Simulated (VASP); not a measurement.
# LiBH$_{4}$ in VASP 6.6.1, single-point calculation

INCAR

```
ENCUT = 520
ISMEAR = -1
LWAVE = .FALSE.
LASPH = .TRUE.
LCHARG = .FALSE.
NELM = 120
EDIFF = 1E-7
GGA = PE
ISIF = 2
NBANDS = 14
LREAL = .FALSE.
SIGMA = 0.02
NSW = 0
PREC = Medium
IBRION = -1
```

KPOINTS

```
KPOINTS created by Atomic Simulation Environment
0
Gamma
8 8 8
0 0 0
```

POSCAR

```
Li B  H
 1.0000000000000000
     0.0000000000000000    2.8433870066000000    2.8433870066000000
     2.9636622769000001    0.0000000000000000    2.8433870066000000
     2.9636622769000001    2.8433870066000000    0.0000000000000000
 Li  B   H
   1   1   4
Cartesian
  0.0000000000000001  0.0000000000000001  0.0000000000000001
  2.9636622768999996  2.8433870066000004  2.8433870066000004
  2.2590361905066043  2.1448025166560862  2.1448025166560862
  2.2590361905066043  3.5419714965439146  3.5419714965439146
  3.6682883632933958  3.5419714965439137  2.1448025166560858
  3.6682883632933967  2.1448025166560862  3.5419714965439146
```

The recommended PBE PAW datasets give the neutral cell 10 valence electrons.

Command

```
mpirun -np 1 vasp_std
```

Q: How does this run end, and what does it give?

A: It converged. Results: gap between bands v and c on the k mesh 6.21 eV; least direct gap on the k mesh 6.42 eV; pressure 0.2 GPa; largest force 0.13 eV/Å. Band v is the last that the valence electrons fill when counted band by band, and c is the next.

OSZICAR

```
N       E                     dE             d eps       ncg     rms          rms(c)
DAV:   1     0.773685726160E+01    0.77369E+01   -0.36932E+03  1652   0.630E+02
DAV:   2    -0.247528685863E+02   -0.32490E+02   -0.31272E+02  2150   0.125E+02
DAV:   3    -0.263664710509E+02   -0.16136E+01   -0.16100E+01  2390   0.238E+01
DAV:   4    -0.264060336888E+02   -0.39563E-01   -0.39560E-01  2080   0.352E+00
DAV:   5    -0.264067160227E+02   -0.68233E-03   -0.68233E-03  2424   0.375E-01    0.772E+00
DAV:   6    -0.242585945455E+02    0.21481E+01   -0.27174E+00  1952   0.678E+00    0.398E+00
DAV:   7    -0.237903645248E+02    0.46823E+00   -0.11213E+00  2218   0.438E+00    0.127E+00
DAV:   8    -0.237711900669E+02    0.19174E-01   -0.82357E-02  2164   0.170E+00    0.206E-01
DAV:   9    -0.237756129713E+02   -0.44229E-02   -0.10843E-02  2372   0.582E-01    0.145E-01
DAV:  10    -0.237755800711E+02    0.32900E-04   -0.13800E-03  2036   0.169E-01    0.252E-02
DAV:  11    -0.237756524809E+02   -0.72410E-04   -0.12528E-04  2048   0.664E-02    0.141E-02
DAV:  12    -0.237756540829E+02   -0.16020E-05   -0.11027E-05  2104   0.195E-02    0.464E-03
DAV:  13    -0.237756546902E+02   -0.60734E-06   -0.23531E-06  2042   0.849E-03    0.136E-03
DAV:  14    -0.237756549729E+02   -0.28264E-06   -0.21359E-07  2060   0.299E-03    0.273E-04
DAV:  15    -0.237756549561E+02    0.16799E-07   -0.30144E-09  1544   0.330E-04
   1 F= -.23775655E+02 E0= -.23775655E+02  d E =-.948370E-12
```

Standard output (part)

```
POSCAR found type information on POSCAR LiB H
 POSCAR found :  3 types and       6 ions
 LDA part: xc-table for (Slater+PW92), standard interpolation
 POSCAR, INCAR and KPOINTS ok, starting setup
 WAVECAR not read
 entering main loop
```

On sound settings PBE gives a gap of 6.21 eV on its mesh and a pressure of 0.2 GPa for the intended cell.

Run time: the VASP run behind this (6 atoms in its input) took 17 s on one MPI rank of Intel Xeon Platinum 8488C. The host was shared with other jobs, which can slow a run.
